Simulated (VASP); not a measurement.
# A VASP study of LaCrSb3 (LDA + U): structure first, properties next, part 2 of 10

Aim: relax LaCrSb3 with LDA + U, compute its properties on that cell and hold them against experiment. The start is a computed cell from the Materials Project.

VASP 6.6.1; LDA, DFT+U (Cr d 4 eV), spin-polarised from a ferromagnetic start; plane waves and PAW (La, Cr_pv, Sb).

So far: The structure; Relaxing cell and atoms (LDA + U).

### Step 2. Relaxing cell and atoms (LDA + U) (continued)

OUTCAR, selected parts (step 2):

```text
ion  position               nearest neighbor table
   1  0.689  0.504  0.250-  13 3.33  18 3.37  19 3.37   9 3.37  17 3.37  20 3.37  13 3.38  15 3.40
                            15 3.40
   2  0.311  0.496  0.750-  14 3.33  17 3.37  20 3.37  10 3.37  19 3.37  18 3.37  14 3.38  16 3.40
                            16 3.40
   3  0.689  0.996  0.750-  15 3.33  18 3.37  19 3.37  11 3.37  17 3.37  20 3.37  15 3.38  13 3.40
                            13 3.40
   4  0.311  0.004  0.250-  16 3.33  17 3.37  20 3.37  12 3.37  19 3.37  18 3.37  16 3.38  14 3.40
                            14 3.40
   5  0.090  0.750  0.500-   9 2.74  11 2.74  10 2.75  12 2.75  14 2.79  16 2.79   8 3.16   8 3.16

  LATTYP: Found a simple orthorhombic cell.
 ALAT       =     6.2188672001
 B/A-ratio  =     1.0169756431
 C/A-ratio  =     2.1520159234

 Subroutine GETGRP returns: Found  8 space group operations
 (whereof  2 operations were pure point group operations)

The static configuration has the point symmetry S_2 .
 The point group associated with its full space group is D_2h.

 Found      8 irreducible k-points:

   k-points           NKPTS =      8   k-points in BZ     NKDIM =      8   number of bands    NBANDS=    113

   dimension x,y,z NGX =    90 NGY =   42 NGZ =   42
   dimension x,y,z NGXF=   180 NGYF=   84 NGZF=   84

   ENCUT  =  400.0 eV  29.40 Ry    5.42 a.u.  21.82 10.14 10.31*2*pi/ulx,y,z

   NELECT =     152.0000    total number of electrons

 k-points in reciprocal lattice and weights: Automatic mesh
   0.00000000  0.00000000  0.00000000       0.056
   0.50000000  0.00000000  0.00000000       0.056
   0.00000000  0.33333333  0.00000000       0.111
   0.50000000  0.33333333  0.00000000       0.111
   0.00000000  0.00000000  0.33333333       0.111
   0.50000000  0.00000000  0.33333333       0.111
   0.00000000  0.33333333  0.33333333       0.222
   0.50000000  0.33333333  0.33333333       0.222

atom =   5  type =  2  l = 2

 onsite density matrix

spin component  1

  0.8102  0.0000 -0.0000 -0.0593 -0.0000
  0.0000  0.7558 -0.0041 -0.0000 -0.0636
 -0.0000 -0.0041  0.8636 -0.0000  0.0094
 -0.0593 -0.0000 -0.0000  0.7426  0.0000
 -0.0000 -0.0636  0.0094  0.0000  0.8056

spin component  2

  0.0595  0.0000 -0.0000  0.0311 -0.0000
  0.0000  0.0652  0.0063 -0.0000  0.0330
 -0.0000  0.0063  0.0343 -0.0000  0.0009
  0.0311 -0.0000 -0.0000  0.0767 -0.0000
 -0.0000  0.0330  0.0009 -0.0000  0.0473

 occupancies and eigenvectors

  o =  0.0213  v =  0.0000  0.0000  0.0000  0.0000  0.0000  0.0000 -0.6051  0.2397  0.0000  0.7592      0.0000  0.0000  0.0000  0.0000  0.0000  0.0000  0.0000  0.0000  0.0000  0.0000
  o =  0.0345  v =  0.0000  0.0000  0.0000  0.0000  0.0000  0.0000  0.0702  0.9659  0.0000 -0.2491      0.0000  0.0000  0.0000  0.0000  0.0000  0.0000  0.0000  0.0000  0.0000  0.0000
  o =  0.0358  v =  0.0000  0.0000  0.0000  0.0000  0.0000 -0.7954  0.0000 -0.0000  0.6061 -0.0000      0.0000  0.0000  0.0000  0.0000  0.0000  0.0000  0.0000  0.0000  0.0000  0.0000
  o =  0.0909  v =  0.0000  0.0000  0.0000  0.0000  0.0000  0.0000  0.7931  0.0974  0.0000  0.6013      0.0000  0.0000  0.0000  0.0000  0.0000  0.0000  0.0000  0.0000  0.0000  0.0000
  o =  0.1004  v =  0.0000  0.0000  0.0000  0.0000  0.0000 -0.6061  0.0000  0.0000 -0.7954  0.0000      0.0000  0.0000  0.0000  0.0000  0.0000  0.0000  0.0000  0.0000  0.0000  0.0000
  o =  0.7081  v =  0.5023 -0.0000  0.0000  0.8647 -0.0000  0.0000  0.0000  0.0000  0.0000  0.0000      0.0000  0.0000  0.0000  0.0000  0.0000  0.0000  0.0000  0.0000  0.0000  0.0000
  o =  0.7124  v = -0.0000 -0.8254  0.0129 -0.0000 -0.5644  0.0000  0.0000  0.0000  0.0000  0.0000      0.0000  0.0000  0.0000  0.0000  0.0000  0.0000  0.0000  0.0000  0.0000  0.0000
  o =  0.8438  v = -0.0000 -0.5077 -0.4541  0.0000  0.7321  0.0000  0.0000  0.0000  0.0000  0.0000      0.0000  0.0000  0.0000  0.0000  0.0000  0.0000  0.0000  0.0000  0.0000  0.0000
  o =  0.8447  v =  0.8647 -0.0000 -0.0000 -0.5023  0.0000  0.0000  0.0000  0.0000  0.0000  0.0000      0.0000  0.0000  0.0000  0.0000  0.0000  0.0000  0.0000  0.0000  0.0000  0.0000
  o =  0.8688  v = -0.0000  0.2468 -0.8909  0.0000 -0.3814  0.0000  0.0000  0.0000  0.0000  0.0000      0.0000  0.0000  0.0000  0.0000  0.0000  0.0000  0.0000  0.0000  0.0000  0.0000

atom =   6  type =  2  l = 2

 onsite density matrix

spin component  1

  0.8102  0.0000 -0.0000  0.0593 -0.0000
  0.0000  0.7558  0.0041 -0.0000  0.0636
 -0.0000  0.0041  0.8636  0.0000  0.0094
  0.0593 -0.0000  0.0000  0.7426  0.0000
 -0.0000  0.0636  0.0094  0.0000  0.8056

spin component  2

  0.0595 -0.0000 -0.0000 -0.0311 -0.0000
 -0.0000  0.0652 -0.0063 -0.0000 -0.0330
 -0.0000 -0.0063  0.0343  0.0000  0.0009
 -0.0311 -0.0000  0.0000  0.0767  0.0000
 -0.0000 -0.0330  0.0009  0.0000  0.0473

 occupancies and eigenvectors

  o =  0.0213  v =  0.0000  0.0000  0.0000  0.0000  0.0000  0.0000  0.6051  0.2397  0.0000  0.7592      0.0000  0.0000  0.0000  0.0000  0.0000  0.0000  0.0000  0.0000  0.0000  0.0000
  o =  0.0345  v =  0.0000  0.0000  0.0000  0.0000  0.0000  0.0000  0.0702 -0.9659  0.0000  0.2491      0.0000  0.0000  0.0000  0.0000  0.0000  0.0000  0.0000  0.0000  0.0000  0.0000
  o =  0.0358  v =  0.0000  0.0000  0.0000  0.0000  0.0000  0.7954 -0.0000  0.0000  0.6061 -0.0000      0.0000  0.0000  0.0000  0.0000  0.0000  0.0000  0.0000  0.0000  0.0000  0.0000
  o =  0.0909  v =  0.0000  0.0000  0.0000  0.0000  0.0000 -0.0000  0.7931 -0.0974  0.0000 -0.6013      0.0000  0.0000  0.0000  0.0000  0.0000  0.0000  0.0000  0.0000  0.0000  0.0000
  o =  0.1004  v =  0.0000  0.0000  0.0000  0.0000  0.0000 -0.6061 -0.0000  0.0000  0.7954  0.0000      0.0000  0.0000  0.0000  0.0000  0.0000  0.0000  0.0000  0.0000  0.0000  0.0000
  o =  0.7081  v =  0.5023 -0.0000 -0.0000 -0.8647  0.0000  0.0000  0.0000  0.0000  0.0000  0.0000      0.0000  0.0000  0.0000  0.0000  0.0000  0.0000  0.0000  0.0000  0.0000  0.0000
  o =  0.7124  v =  0.0000  0.8254  0.0129 -0.0000 -0.5644  0.0000  0.0000  0.0000  0.0000  0.0000      0.0000  0.0000  0.0000  0.0000  0.0000  0.0000  0.0000  0.0000  0.0000  0.0000
  o =  0.8438  v =  0.0000  0.5077 -0.4541  0.0000  0.7321  0.0000  0.0000  0.0000  0.0000  0.0000      0.0000  0.0000  0.0000  0.0000  0.0000  0.0000  0.0000  0.0000  0.0000  0.0000
  o =  0.8447  v =  0.8647 -0.0000  0.0000  0.5023 -0.0000  0.0000  0.0000  0.0000  0.0000  0.0000      0.0000  0.0000  0.0000  0.0000  0.0000  0.0000  0.0000  0.0000  0.0000  0.0000
  o =  0.8688  v =  0.0000 -0.2468 -0.8909  0.0000 -0.3814  0.0000  0.0000  0.0000  0.0000  0.0000      0.0000  0.0000  0.0000  0.0000  0.0000  0.0000  0.0000  0.0000  0.0000  0.0000

atom =   7  type =  2  l = 2

 onsite density matrix

[...]
band No.  band energies     occupation
    ...
     77       7.1322      1.00000
     78       7.2358      1.00000
     79       7.2620      1.00000
     80       7.5699      1.00000
     81       8.4084      1.00000
     82       8.7829      0.00000
     83       9.0093      0.00000
     84       9.0159      0.00000
     85       9.2459      0.00000
     86       9.3272      0.00000
    ...

 k-point     2 :       0.5000    0.0000    0.0000
  band No.  band energies     occupation
    ...
     77       7.1769      1.00000
     78       7.2240      1.00000
     79       7.3476      1.00000
     80       7.4485      1.00000
     81       8.4708      0.99987
     82       8.7761      0.00000
     83       8.8103      0.00000
     84       9.1299      0.00000
     85       9.2896      0.00000
     86       9.3682      0.00000
    ...

 k-point     3 :       0.0000    0.3333    0.0000
  band No.  band energies     occupation
    ...
     80       7.6272      1.00000
     81       8.1422      1.00000
     82       8.1573      1.00000
     83       8.1842      1.00000
     84       8.4776      0.99973
     85       9.1318      0.00000
     86       9.1875      0.00000
     87       9.2178      0.00000
     88       9.7320      0.00000
     89       9.9232      0.00000
    ...

 k-point     4 :       0.5000    0.3333    0.0000
  band No.  band energies     occupation
    ...
     80       7.5920      1.00000
     81       8.0307      1.00000
     82       8.1623      1.00000
     83       8.2649      1.00000
     84       8.5511      0.91692
     85       9.0977      0.00000
     86       9.1452      0.00000
     87       9.1841      0.00000
     88       9.6427      0.00000
     89       9.6729      0.00000
    ...

 k-point     5 :       0.0000    0.0000    0.3333
  band No.  band energies     occupation
    ...
     81       7.8780      1.00000
     82       8.0943      1.00000
     83       8.2007      1.00000
     84       8.3077      1.00000
     85       8.4561      0.99998
     86       9.3839      0.00000
     87       9.5280      0.00000
     88       9.7645      0.00000
     89       9.8244      0.00000
     90       9.9252      0.00000
    ...

 k-point     6 :       0.5000    0.0000    0.3333
  band No.  band energies     occupation
    ...
     81       7.9696      1.00000
     82       8.0013      1.00000
     83       8.2574      1.00000
     84       8.4484      0.99999
     85       8.5516      0.91468
     86       9.2699      0.00000
     87       9.6421      0.00000
     88       9.6776      0.00000
     89       9.7069      0.00000
     90       9.8590      0.00000
    ...

  Total       -0.0656700      0.0401001     -0.0331526      0.0000000      0.0000000      0.0000000
  in kB       -0.2093498      0.1278355     -0.1056875      0.0000000      0.0000000      0.0000000
  external PRESSURE =      -0.0624006 kB  Pullay stress =       0.0000000 kB

  energy-cutoff  :      400.00
  volume of cell :      502.58
      direct lattice vectors                 reciprocal lattice vectors
    13.213418124  0.000000000  0.000000000     0.075680645  0.000000000  0.000000000
     0.000000000  6.035146993  0.000000000     0.000000000  0.165696047 -0.000000000
     0.000000000  0.000000000  6.302342855     0.000000000 -0.000000000  0.158671152

 POSITION                                       TOTAL-FORCE (eV/Angst)
 -----------------------------------------------------------------------------------
      9.14186      3.01860      1.57559        -0.001184      0.003576      0.000000
      4.07156      3.01654      4.72676         0.001184     -0.003576     -0.000000
      9.14186      6.03412      4.72676        -0.001184     -0.003576     -0.000000
      4.07156      0.00103      1.57559         0.001184      0.003576      0.000000
      1.23225      4.52636      3.15117         0.002102      0.000000      0.000000
     11.98116      1.50879      0.00000        -0.002102     -0.000000     -0.000000
     11.98116      1.50879      3.15117        -0.002102     -0.000000     -0.000000
      1.23225      4.52636      0.00000         0.002102      0.000000      0.000000
     12.33010      3.77973      1.57559         0.000074      0.001691      0.000000
      0.88332      2.25542      4.72676        -0.000074     -0.001691     -0.000000
     12.33010      5.27299      4.72676         0.000074     -0.001691     -0.000000
      0.88332      0.76216      1.57559        -0.000074      0.001691      0.000000
     10.19824      5.99440      1.57559        -0.006792      0.002885      0.000000
      3.01518      0.04075      4.72676         0.006792     -0.002885     -0.000000
     10.19824      3.05832      4.72676        -0.006792     -0.002885     -0.000000
      3.01518      2.97683      1.57559         0.006792      0.002885      0.000000
      6.59406      4.52636      3.15117        -0.000397     -0.000000     -0.000000
      6.61936      1.50879      0.00000         0.000397      0.000000     -0.000000
      6.61936      1.50879      3.15117         0.000397      0.000000     -0.000000
      6.59406      4.52636      0.00000        -0.000397     -0.000000     -0.000000
 -----------------------------------------------------------------------------------
    total drift:                               -0.000008     -0.000000     -0.000000

  FREE ENERGIE OF THE ION-ELECTRON SYSTEM (eV)
  ---------------------------------------------------
  free  energy   TOTEN  =      -120.5684289046 eV

  energy  without entropy=     -120.5591294983  energy(sigma->0) =     -120.56377920

 reached required accuracy - stopping structural energy minimisation

 total charge
# of ion       s       p       d       f       tot
--------------------------------------------------
    1        2.027   5.628   0.782   0.158   8.596
    2        2.027   5.628   0.782   0.158   8.596
    3        2.027   5.628   0.782   0.158   8.596
    4        2.027   5.628   0.782   0.158   8.596
    5        0.254   6.209   4.236   0.000  10.699
    6        0.254   6.209   4.236   0.000  10.699
    7        0.254   6.209   4.236   0.000  10.699
    8        0.254   6.209   4.236   0.000  10.699
    9        1.174   1.277   0.046   0.000   2.498
   10        1.174   1.277   0.046   0.000   2.498
   11        1.174   1.277   0.046   0.000   2.498
   12        1.174   1.277   0.046   0.000   2.498
   13        1.145   1.359   0.026   0.000   2.530
   14        1.145   1.359   0.026   0.000   2.530
   15        1.145   1.359   0.026   0.000   2.530
   16        1.145   1.359   0.026   0.000   2.530
   17        1.186   1.255   0.034   0.000   2.475
   18        1.186   1.255   0.034   0.000   2.475
   19        1.186   1.255   0.034   0.000   2.475
   20        1.186   1.255   0.034   0.000   2.475
--------------------------------------------------
tot         23.150  62.914  20.496   0.634 107.194

 magnetization (x)
# of ion       s       p       d       f       tot
--------------------------------------------------
    1       -0.002  -0.002   0.009   0.007   0.012
    2       -0.002  -0.002   0.009   0.007   0.012
    3       -0.002  -0.002   0.009   0.007   0.012
    4       -0.002  -0.002   0.009   0.007   0.012
    5        0.030   0.023   3.681   0.000   3.734
    6        0.030   0.023   3.681   0.000   3.734
    7        0.030   0.023   3.681   0.000   3.734
    8        0.030   0.023   3.681   0.000   3.734
    9       -0.007  -0.132   0.008   0.000  -0.131
   10       -0.007  -0.132   0.008   0.000  -0.131
   11       -0.007  -0.132   0.008   0.000  -0.131
   12       -0.007  -0.132   0.008   0.000  -0.131
   13       -0.005  -0.056   0.006   0.000  -0.056
   14       -0.005  -0.056   0.006   0.000  -0.056
   15       -0.005  -0.056   0.006   0.000  -0.056
   16       -0.005  -0.056   0.006   0.000  -0.056
   17        0.001   0.009   0.001   0.000   0.012
   18        0.001   0.009   0.001   0.000   0.012
   19        0.001   0.009   0.001   0.000   0.012
   20        0.001   0.009   0.001   0.000   0.012
--------------------------------------------------
tot          0.071  -0.628  14.813   0.027  14.282

[... 6 further parts left out ...]
[key lines of the parts left out:]
E-fermi :   8.6000
```

The magnetic state follows from one typed start and may not be the lowest. The k-mesh is coarse for a metal. A U on the itinerant d states of such a compound is hard to justify; it moves the bands at the Fermi level and favours large moments. The run keeps the 8 symmetry operations of its start, so it cannot find a distortion of lower symmetry.

The steps of the relaxation:

```tsv
step	energy less that of the first step (eV)	largest force (eV/Å)	pressure (GPa)	volume (Å³)
1	0.0000	0.5677	-2.65	526.37
2	-0.2678	0.5498	1.78	493.91
3	-0.2913	0.5579	0.73	500.69
4	-0.4209	0.3717	0.51	501.37
5	-0.4672	0.5534	0.22	503.00
6	-0.4989	0.2882	0.30	502.35
7	-0.5356	0.1566	-0.46	506.76
8	-0.5360	0.1418	-0.57	507.29
9	-0.5590	0.0909	0.11	502.11
10	-0.5591	0.0914	0.18	501.67
11	-0.5701	0.0490	0.11	502.11
12	-0.5709	0.0406	0.09	502.27
13	-0.5721	0.0203	-0.14	503.65
14	-0.5721	0.0238	-0.11	503.46
15	-0.5729	0.0211	0.00	502.61
16	-0.5729	0.0211	0.01	502.63
17	-0.5729	0.0208	-0.01	502.67
18	-0.5729	0.0209	-0.02	502.65
19	-0.5730	0.0143	0.03	502.42
20	-0.5730	0.0131	0.03	502.37
21	-0.5731	0.0074	-0.01	502.58
```

```tsv
conventional cell, symmetrised	before	after	change
a (Å)	13.383	13.213	-1.3 %
b (Å)	6.219	6.035	-3.0 %
c (Å)	6.324	6.302	-0.3 %
volume (Å³/atom)	26.32	25.13	-4.5 %
```

The atoms that moved most (Å, as changes of fractional coordinates times the final cell):

```tsv
atom	dx	dy	dz	length
Sb15	-0.149	0.040	0.000	0.154
Sb13	-0.149	-0.040	0.000	0.154
Sb16	0.149	-0.040	0.000	0.154
Sb14	0.149	0.040	0.000	0.154
Sb12	0.047	0.121	0.000	0.130
Sb10	0.047	-0.121	0.000	0.130
Sb11	-0.047	-0.121	0.000	0.130
Sb9	-0.047	0.121	0.000	0.130
```

The relaxed structure:

```xyz
20
Lattice="13.2134 0.0000 0.0000 0.0000 6.0351 0.0000 0.0000 0.0000 6.3023" Properties=species:S:1:pos:R:3 pbc="T T T"
La    9.1419    3.0186    1.5756
La    4.0716    3.0165    4.7268
La    9.1419    6.0341    4.7268
La    4.0716    0.0010    1.5756
Cr    1.2323    4.5264    3.1512
Cr   11.9812    1.5088    0.0000
Cr   11.9812    1.5088    3.1512
Cr    1.2323    4.5264    0.0000
Sb   12.3301    3.7797    1.5756
Sb    0.8833    2.2554    4.7268
Sb   12.3301    5.2730    4.7268
Sb    0.8833    0.7622    1.5756
Sb   10.1982    5.9944    1.5756
Sb    3.0152    0.0407    4.7268
Sb   10.1982    3.0583    4.7268
Sb    3.0152    2.9768    1.5756
Sb    6.5941    4.5264    3.1512
Sb    6.6194    1.5088    0.0000
Sb    6.6194    1.5088    3.1512
Sb    6.5941    4.5264    0.0000
```

Numbers from this step:

```
electrons                                         : 152
bands                                             : 113
irreducible k-points                              : 8
symmetry operations                               : 8
free energy (TOTEN)                               : -120.5684 eV
energy at zero smearing                           : -120.5638 eV
Fermi energy                                      : 8.6 eV
pressure                                          : -0.006240 GPa
moment of the cell, from the last line of the log : 14.95 μB
metallic                                          : yes
SCF cycles over all ionic steps                   : 212
```

Spin moment in the PAW sphere by atom:

```tsv
atom	spin moment in the PAW sphere (μB)
La1	0.01
La2	0.01
La3	0.01
La4	0.01
Cr5	3.73
Cr6	3.73
Cr7	3.73
Cr8	3.73
Sb9	-0.13
Sb10	-0.13
Sb11	-0.13
Sb12	-0.13
Sb13	-0.06
Sb14	-0.06
Sb15	-0.06
Sb16	-0.06
Sb17	0.01
Sb18	0.01
Sb19	0.01
Sb20	0.01
```

It ends with a largest force of 0.007 eV/Å and a pressure of -0.01 GPa.

Wall times in the study that this comes from, which may hold more runs than are used here (VASP, LDA+U, spin-polarised, LaCrSb3, 20 atoms, cutoff 400 eV), all on 8 MPI ranks of Intel Xeon 6975P-C (Granite Rapids), shared host:

| run | k-mesh | runs | wall time |
| --- | --- | --- | --- |
| cell relaxation | 2×3×3 | 2 | 1.8 to 18 min each |
| SCF | 2×3×3 | 8 | 91 s to 1.9 min each |
| SCF and bands | 2×3×3 | 1 | 19 min |
| SCF and DOS | 3×5×5 | 1 | 6.9 min |
| SCF and optical response | 3×5×5 | 1 | 15 min |

(Continued in part 3 of 10.)

[Lines on the potential files, build, host, timing and source positions are cut from VASP's logs without a mark.]

[Logs are printed without paths, hosts, clocks, repeated set-up lines and the standing remarks that a program may print on its own settings, such as how far it seeks lower states.]

[Hosts, paths, dates, database ids (printed as entryN), source tags and the programs' standing remarks are cut or masked in the printed files.]

[A measured line is paired with the nearest computed mode of its activity, which favours agreement.]

[In band tables of VASP the shares of atoms and orbitals are scaled to a sum of 1 inside the atoms' spheres.]
